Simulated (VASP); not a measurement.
**Lattice of Ga across functionals and dispersion corrections**

Which functional gives the lattice of Ga as experiment finds it, and is a dearer one worth its cost? The levels: LDA, PBEsol, PBE, r2SCAN, PBE + D3(BJ), r2SCAN + rVV10, BLYP + D3(BJ) and PBEsol + D3(BJ). The start is a cell from a database of measured crystal structures.

Program: VASP 6.6.1. Level of theory: LDA; plane waves and PAW (Ga_d), in the first sound run; inputs show where later runs differ. Results are calculated unless marked as measured.

Most raw output is cut from this account.

### 1. Set-up

Before any relaxation, the start is as follows. It takes space group Cmce (No. 64, orthorhombic). Conventional cell: a = 4.511 Å, b = 7.645 Å, c = 4.517 Å, α = 90.00°, β = 90.00°, γ = 90.00°. Ga has 5 Ga at 2.44 to 2.74 Å nearest.

### 2. Relaxation with LDA

The start need not lie at this functional's minimum. ISIF = 3 frees volume, shape and positions, and EDIFFG sets the threshold on forces and stress at which the search stops. LDA, the lowest rung, knows the local density alone.

The input, INCAR:

```
SYSTEM = Ga
PREC = Accurate
ENCUT = 520
EDIFF = 1E-06
NELM = 100
ISMEAR = -1
SIGMA = 0.05
LREAL = .FALSE.
ALGO = Normal
GGA = CA
NBANDS = 32
LORBIT = 11
LWAVE = .FALSE.
LCHARG = .FALSE.
KPAR = 4
IBRION = 2
NSW = 60
ISIF = 3
EDIFFG = -0.01
```

The input, POSCAR:

```
Ga
1.0
    2.2553500000     -3.8224000000      0.0000000000
    2.2553500000      3.8224000000      0.0000000000
    0.0000000000      0.0000000000      4.5167000000
Ga
4
Direct
    0.8475000000      0.1525000000      0.9215000000
    0.3475000000      0.6525000000      0.5785000000
    0.1525000000      0.8475000000      0.0785000000
    0.6525000000      0.3475000000      0.4215000000
```

The input, KPOINTS:

```
Automatic mesh
0
Gamma
7 7 6
0 0 0
```

The projector-augmented-wave data sets are Ga_d (PBE family, release 64).

The run is started by

```bash
> mpirun -np 4 vasp_std
```

Run time: 7.3 min. Hardware: 4 MPI ranks of AMD EPYC 7R43, shared host; peak memory 0.86 GiB; 29 min of CPU time.

The k-mesh is coarse for a metal. The PAW data sets were made with PBE, though LDA sets exist; this is a small mismatch. The run keeps the 8 symmetry operations of its start, so it cannot find a distortion of lower symmetry.

The steps of the relaxation:

```csv
step,energy less that of the first step (eV),largest force (eV/Å),pressure (GPa),volume (Å³)
1,0.0000,0.4411,-3.31,77.88
2,-0.0752,0.0526,-0.02,73.42
3,-0.0752,0.0496,0.05,73.38
4,-0.0790,0.0499,0.24,73.27
5,-0.0810,0.0497,0.32,73.17
6,-0.0798,0.0480,0.35,72.97
7,-0.0814,0.0494,0.24,73.11
8,-0.0821,0.0363,-0.17,73.45
9,-0.0821,0.0359,-0.09,73.41
10,-0.0825,0.0264,0.05,73.35
11,-0.0827,0.0196,0.08,73.31
12,-0.0829,0.0062,0.02,73.22
13,-0.0829,0.0025,0.16,73.18
14,-0.0830,0.0126,-0.03,73.30
15,-0.0830,0.0136,0.01,73.31
16,-0.0830,0.0145,-0.04,73.32
17,-0.0831,0.0100,-0.06,73.30
18,-0.0831,0.0013,0.07,73.24
19,-0.0831,0.0050,0.13,73.27
20,-0.0831,0.0083,0.08,73.29
21,-0.0831,0.0064,0.06,73.28
```

```csv
"conventional cell, symmetrised",before,after,change
a (Å),4.511,4.362,-3.3 %
b (Å),7.645,7.496,-1.9 %
c (Å),4.517,4.482,-0.8 %
volume (Å³/atom),19.47,18.32,-5.9 %
```

The atoms that moved most (Å, as changes of fractional coordinates times the final cell):

```csv
atom,dx,dy,dz,length
Ga3,0.000,-0.023,0.030,0.038
Ga1,0.000,0.023,-0.030,0.038
Ga4,0.000,-0.023,-0.030,0.038
Ga2,0.000,0.023,0.030,0.038
```

Final coordinates:

```xyz
4
Lattice="2.1810 -3.7481 0.0000 2.1810 3.7481 0.0000 0.0000 0.0000 4.4821" Properties=species:S:1:pos:R:3 pbc="T T T"
Ga    2.1810   -2.5822    4.0999
Ga    2.1810    1.1660    2.6232
Ga    2.1810    2.5822    0.3821
Ga    2.1810   -1.1660    1.8589
```

This step gave:

| Item | Value |
| --- | --- |
| electrons | 52 |
| bands | 32 |
| irreducible k-points | 64 |
| symmetry operations | 8 |
| free energy (TOTEN) | -14.57 eV |
| energy at zero smearing | -14.57 eV |
| Fermi energy | 5.355 eV |
| pressure | 0.05977 GPa |
| metallic | yes |
| SCF cycles over all ionic steps | 128 |

It ends with a largest force of 0.006 eV/Å and a pressure of 0.06 GPa. The volume lies -5.9 % from that of the database's start, which holds the thermal and zero-point expansion of its experiment. LDA is known to overbind. The conventional cell has a = 4.362, b = 7.496 and c = 4.482 Å.

### 3. Relaxation with PBEsol

This step: PBEsol; plane waves and PAW (Ga_d) (VASP 6.6.1).

PBEsol restores the gradient expansion of exchange and is tuned for the cells of solids.

Changes to INCAR since step 2:

```diff
@@ -9,3 +9,3 @@
 ALGO = Normal
-GGA = CA
+GGA = PS
 NBANDS = 32
```

POSCAR is that of step 2.

KPOINTS is that of step 2.

The run is started by

```bash
> mpirun -np 4 vasp_std
```

Elapsed: 5.6 min, on 4 MPI ranks; peak memory 1 GiB.

The PAW data sets were made with PBE, which is usual practice but a small mismatch for other functionals.

Step by step:

```csv
step,energy less that of the first step (eV),largest force (eV/Å),pressure (GPa),volume (Å³)
1,0.0000,0.4301,-1.14,77.88
2,-0.0296,0.0237,-0.04,76.31
3,-0.0297,0.0328,-0.14,76.36
4,-0.0323,0.0315,0.07,76.11
5,-0.0336,0.0340,0.42,75.69
6,-0.0337,0.0339,0.35,75.78
7,-0.0346,0.0254,-0.07,76.22
8,-0.0346,0.0263,-0.01,76.19
9,-0.0346,0.0254,-0.04,76.21
10,-0.0348,0.0208,-0.06,76.18
11,-0.0349,0.0110,0.10,76.13
12,-0.0349,0.0137,0.03,76.14
13,-0.0350,0.0078,0.02,76.16
14,-0.0351,0.0169,0.01,76.18
15,-0.0351,0.0109,0.00,76.19
16,-0.0352,0.0016,0.04,76.22
```

```csv
"conventional cell, symmetrised",before,after,change
a (Å),4.511,4.421,-2.0 %
b (Å),7.645,7.603,-0.5 %
c (Å),4.517,4.535,+0.4 %
volume (Å³/atom),19.47,19.06,-2.1 %
```

The atoms that moved most (Å, as changes of fractional coordinates times the final cell):

```csv
atom,dx,dy,dz,length
Ga3,0.000,-0.023,0.022,0.032
Ga1,0.000,0.023,-0.022,0.032
Ga4,0.000,-0.023,-0.022,0.032
Ga2,0.000,0.023,0.022,0.032
```

The relaxed structure:

```xyz
4
Lattice="2.2105 -3.8016 0.0000 2.2105 3.8016 0.0000 0.0000 0.0000 4.5353" Properties=species:S:1:pos:R:3 pbc="T T T"
Ga    2.2105   -2.6190    4.1570
Ga    2.2105    1.1826    2.6460
Ga    2.2105    2.6190    0.3783
Ga    2.2105   -1.1826    1.8894
```

This step gave:

```
free energy (TOTEN)             : -13.40 eV
energy at zero smearing         : -13.40 eV
Fermi energy                    : 5.189 eV
pressure                        : 0.03895 GPa
SCF cycles over all ionic steps : 97
```

It ends at 19.06 Å³/atom, -2.1 % from the start, with 0.04 GPa left. The conventional cell has a = 4.421, b = 7.603 and c = 4.535 Å.

### 4. Relaxation with PBE

This step: PBE; plane waves and PAW (Ga_d) (VASP 6.6.1).

PBE, the usual starting point, adds the gradient of the density.

Changes to INCAR since step 3:

```diff
@@ -9,3 +9,3 @@
 ALGO = Normal
-GGA = PS
+GGA = PE
 NBANDS = 32
```

POSCAR is that of step 3.

KPOINTS is that of step 3.

The run is started by

```bash
> mpirun -np 4 vasp_std
```

Elapsed: 5.1 min, on 4 MPI ranks; peak memory 1 GiB.

Step by step:

```csv
step,energy less that of the first step (eV),largest force (eV/Å),pressure (GPa),volume (Å³)
1,0.0000,0.4429,2.45,77.88
2,-0.0490,0.0011,0.11,81.27
3,-0.0490,0.0073,0.26,81.21
4,-0.0507,0.0288,-0.22,81.60
5,-0.0508,0.0355,-0.17,81.70
6,-0.0509,0.0475,-0.29,81.90
7,-0.0509,0.0440,-0.14,81.82
8,-0.0509,0.0456,-0.30,81.85
9,-0.0520,0.0299,-0.10,81.62
10,-0.0521,0.0259,-0.10,81.55
11,-0.0520,0.0184,-0.01,81.41
12,-0.0521,0.0250,-0.02,81.52
13,-0.0523,0.0109,-0.03,81.46
14,-0.0523,0.0098,-0.07,81.47
```

```csv
"conventional cell, symmetrised",before,after,change
a (Å),4.511,4.521,+0.2 %
b (Å),7.645,7.788,+1.9 %
c (Å),4.517,4.628,+2.5 %
volume (Å³/atom),19.47,20.37,+4.6 %
```

The atoms that moved most (Å, as changes of fractional coordinates times the final cell):

```csv
atom,dx,dy,dz,length
Ga3,0.000,-0.026,0.008,0.027
Ga1,0.000,0.026,-0.008,0.027
Ga4,0.000,-0.026,-0.008,0.027
Ga2,0.000,0.026,0.008,0.027
```

The relaxed structure:

```xyz
4
Lattice="2.2604 -3.8941 0.0000 2.2604 3.8941 0.0000 0.0000 0.0000 4.6276" Properties=species:S:1:pos:R:3 pbc="T T T"
Ga    2.2604   -2.6803    4.2563
Ga    2.2604    1.2139    2.6851
Ga    2.2604    2.6803    0.3713
Ga    2.2604   -1.2139    1.9425
```

It ends at 20.37 Å³/atom, +4.6 % from the start, with -0.07 GPa left. The conventional cell has a = 4.521, b = 7.788 and c = 4.628 Å.

### 5. Relaxation with r2SCAN

This step: r2SCAN; plane waves and PAW (Ga_d) (VASP 6.6.1).

r2SCAN adds the kinetic-energy density, costs more than a GGA and is run with LASPH.

Changes to INCAR since step 4:

```diff
@@ -9,3 +9,4 @@
 ALGO = Normal
-GGA = PE
+METAGGA = R2SCAN
+LASPH = .TRUE.
 NBANDS = 32
```

POSCAR is that of step 4.

KPOINTS is that of step 4.

The run is started by

```bash
> mpirun -np 4 vasp_std
```

The job ended after 30 min (4 MPI ranks; peak memory 1.1 GiB).

The run was stopped at its time limit, by a STOPCAR file.

By then 16 ionic steps had been finished.

More ranks or a longer limit would be the way on, or going on from the last geometry.

### 6. Relaxation with PBE + D3(BJ)

This step: PBE with D3(BJ); plane waves and PAW (Ga_d) (VASP 6.6.1).

A dispersion term adds the long-range attraction that semilocal functionals lack. D3 with Becke-Johnson damping keeps a finite attraction at short range.

Changes to INCAR since step 5:

```diff
@@ -9,4 +9,4 @@
 ALGO = Normal
-METAGGA = R2SCAN
-LASPH = .TRUE.
+GGA = PE
+IVDW = 12
 NBANDS = 32
```

POSCAR is that of step 5.

KPOINTS is that of step 5.

The run is started by

```bash
> mpirun -np 4 vasp_std
```

It took 8.6 min on 4 MPI ranks; peak memory 1 GiB.

Dispersion corrections of this kind ignore metallic screening and tend to overbind metals.

It ends at 19.39 Å³/atom, -0.4 % from the start, with 0.02 GPa left. The conventional cell has a = 4.448, b = 7.652 and c = 4.556 Å. Against plain PBE, the dispersion term moves a by -1.6 %, b by -1.7 % and c by -1.5 %.

### 7. Relaxation with r2SCAN + rVV10

This step: r2SCAN with rVV10; plane waves and PAW (Ga_d) (VASP 6.6.1).

LUSE_VDW switches on a nonlocal correlation term for dispersion.

Changes to INCAR since step 6:

```diff
@@ -9,4 +9,8 @@
 ALGO = Normal
-GGA = PE
-IVDW = 12
+METAGGA = R2SCAN
+LUSE_VDW = .TRUE.
+IVDW_NL = 2
+BPARAM = 11.95
+CPARAM = 0.0093
+LASPH = .TRUE.
 NBANDS = 32
```

POSCAR is that of step 6.

KPOINTS is that of step 6.

The run is started by

```bash
> mpirun -np 4 vasp_std
```

The job ended after 31 min (4 MPI ranks; peak memory 1.7 GiB).

The run was stopped at its time limit, by a STOPCAR file.

By then 10 ionic steps had been finished.

More ranks or a longer limit would be the way on, or going on from the last geometry.

### 8. Relaxation with BLYP + D3(BJ)

This step: BLYP with D3(BJ); plane waves and PAW (Ga_d) (VASP 6.6.1).

BLYP comes from molecular chemistry and underbinds dense solids.

Changes to INCAR since step 7:

```diff
@@ -9,8 +9,12 @@
 ALGO = Normal
-METAGGA = R2SCAN
-LUSE_VDW = .TRUE.
-IVDW_NL = 2
-BPARAM = 11.95
-CPARAM = 0.0093
-LASPH = .TRUE.
+GGA = B5
+ALDAX = 1
+AGGAX = 1
+AGGAC = 1
+ALDAC = 0
+IVDW = 12
+VDW_S6 = 1
+VDW_S8 = 2.6996
+VDW_A1 = 0.4298
+VDW_A2 = 4.2359
 NBANDS = 32
```

POSCAR is that of step 7.

KPOINTS is that of step 7.

The run is started by

```bash
> mpirun -np 4 vasp_std
```

Elapsed: 9.5 min, on 4 MPI ranks; peak memory 1 GiB.

It ends at 19.80 Å³/atom, +1.7 % from the start, with 0.05 GPa left. The conventional cell has a = 4.505, b = 7.665 and c = 4.588 Å.

### 9. Relaxation with PBEsol + D3(BJ)

This step: PBEsol with D3(BJ); plane waves and PAW (Ga_d) (VASP 6.6.1).

Changes to INCAR since step 8:

```diff
@@ -9,12 +9,4 @@
 ALGO = Normal
-GGA = B5
-ALDAX = 1
-AGGAX = 1
-AGGAC = 1
-ALDAC = 0
+GGA = PS
 IVDW = 12
-VDW_S6 = 1
-VDW_S8 = 2.6996
-VDW_A1 = 0.4298
-VDW_A2 = 4.2359
 NBANDS = 32
```

POSCAR is that of step 8.

KPOINTS is that of step 8.

The run is started by

```bash
> mpirun -np 4 vasp_std
```

The job ended after 4.9 min (4 MPI ranks; peak memory 1.1 GiB).

It ends at 18.28 Å³/atom, -6.1 % from the start, with 0.01 GPa left. The conventional cell has a = 4.357, b = 7.511 and c = 4.468 Å. Against plain PBEsol, the dispersion term moves a by -1.4 %, b by -1.2 % and c by -1.5 %.

### 10. The cells as a table

This step: relaxed cells at several levels; plane waves and PAW (VASP 6.6.1).

No new run; the numbers come from the runs before.

Lengths are those of the conventional cell; cost is the wall time of each run, as given at its step, times its ranks, without the set-up around it. Results by level, by row:

```csv
level,volume (Å³/atom),change from the start (%),a (Å),b (Å),c (Å),cost (core minutes)
LDA,18.32,-5.9,4.362,7.496,4.482,29
PBEsol,19.06,-2.1,4.421,7.603,4.535,22.5
PBE,20.37,4.6,4.521,7.788,4.628,20.5
PBE + D3(BJ),19.39,-0.4,4.448,7.652,4.556,34.5
BLYP + D3(BJ),19.8,1.7,4.505,7.665,4.588,38.1
PBEsol + D3(BJ),18.28,-6.1,4.357,7.511,4.468,19.6
```

### 11. Summary of results

```yaml
volume_lda: 18.32 Å³/atom
volume_pbesol: 19.06 Å³/atom
volume_pbe: 20.37 Å³/atom
volume_pbe_d3_bj: 19.39 Å³/atom
volume_blyp_d3_bj: 19.80 Å³/atom
volume_pbesol_d3_bj: 18.28 Å³/atom
```

**Reading.** For Ga the levels give volumes between 18.28 Å³/atom (PBEsol + D3(BJ)) and 20.37 Å³/atom (PBE), a spread of 11.4 %, while the cost of the finished runs spans a factor of 1.9. Against the volume of the start, a cell from experiment, PBE + D3(BJ) comes nearest (-0.4 %) and PBEsol + D3(BJ) lies farthest (-6.1 %); thermal expansion is in that cell alone. Within 2 % of it: PBE + D3(BJ) and BLYP + D3(BJ). The costs hold the number of ionic steps as well as the price of the functional. Against the listed lengths the levels give a from -3.4 % to +0.2 %, b from -1.9 % to +1.9 % and c from -1.1 % to +2.5 %. Adding D3(BJ) to PBE changes the volume by -4.8 % (a by -1.6 %, b by -1.7 % and c by -1.5 %). Adding D3(BJ) to PBEsol changes the volume by -4.1 % (a by -1.4 %, b by -1.2 % and c by -1.5 %). Pairwise corrections of the D and TS kind ignore the screening in a metal, so they may overbind here. Within 0.02 Å all end in space group Cmce; the runs can't lower the symmetry of the start. The k-sampling is coarse for a metal, so the Fermi level, pressures and the shape of the cell carry errors. Not obtained: r2SCAN, because the run hit its time limit. Not obtained: r2SCAN + rVV10, because the run hit its time limit. Each is a single relaxation on the plane waves of the start cell, so larger changes of volume carry a basis-set error that was not tested here. Zero-point and thermal expansion are not included.

[Lines on the potential files, build, host, timing and source positions are cut from VASP's logs without a mark.]

[Logs are printed without paths, hosts, clocks, repeated set-up lines and the standing remarks that a program may print on its own settings, such as how far it seeks lower states.]

[Hosts, paths, dates, database ids (printed as entryN), source tags and the programs' standing remarks are cut or masked in the printed files.]

[A measured line is paired with the nearest computed mode of its activity, which favours agreement.]

[In band tables of VASP the shares of atoms and orbitals are scaled to a sum of 1 inside the atoms' spheres.]
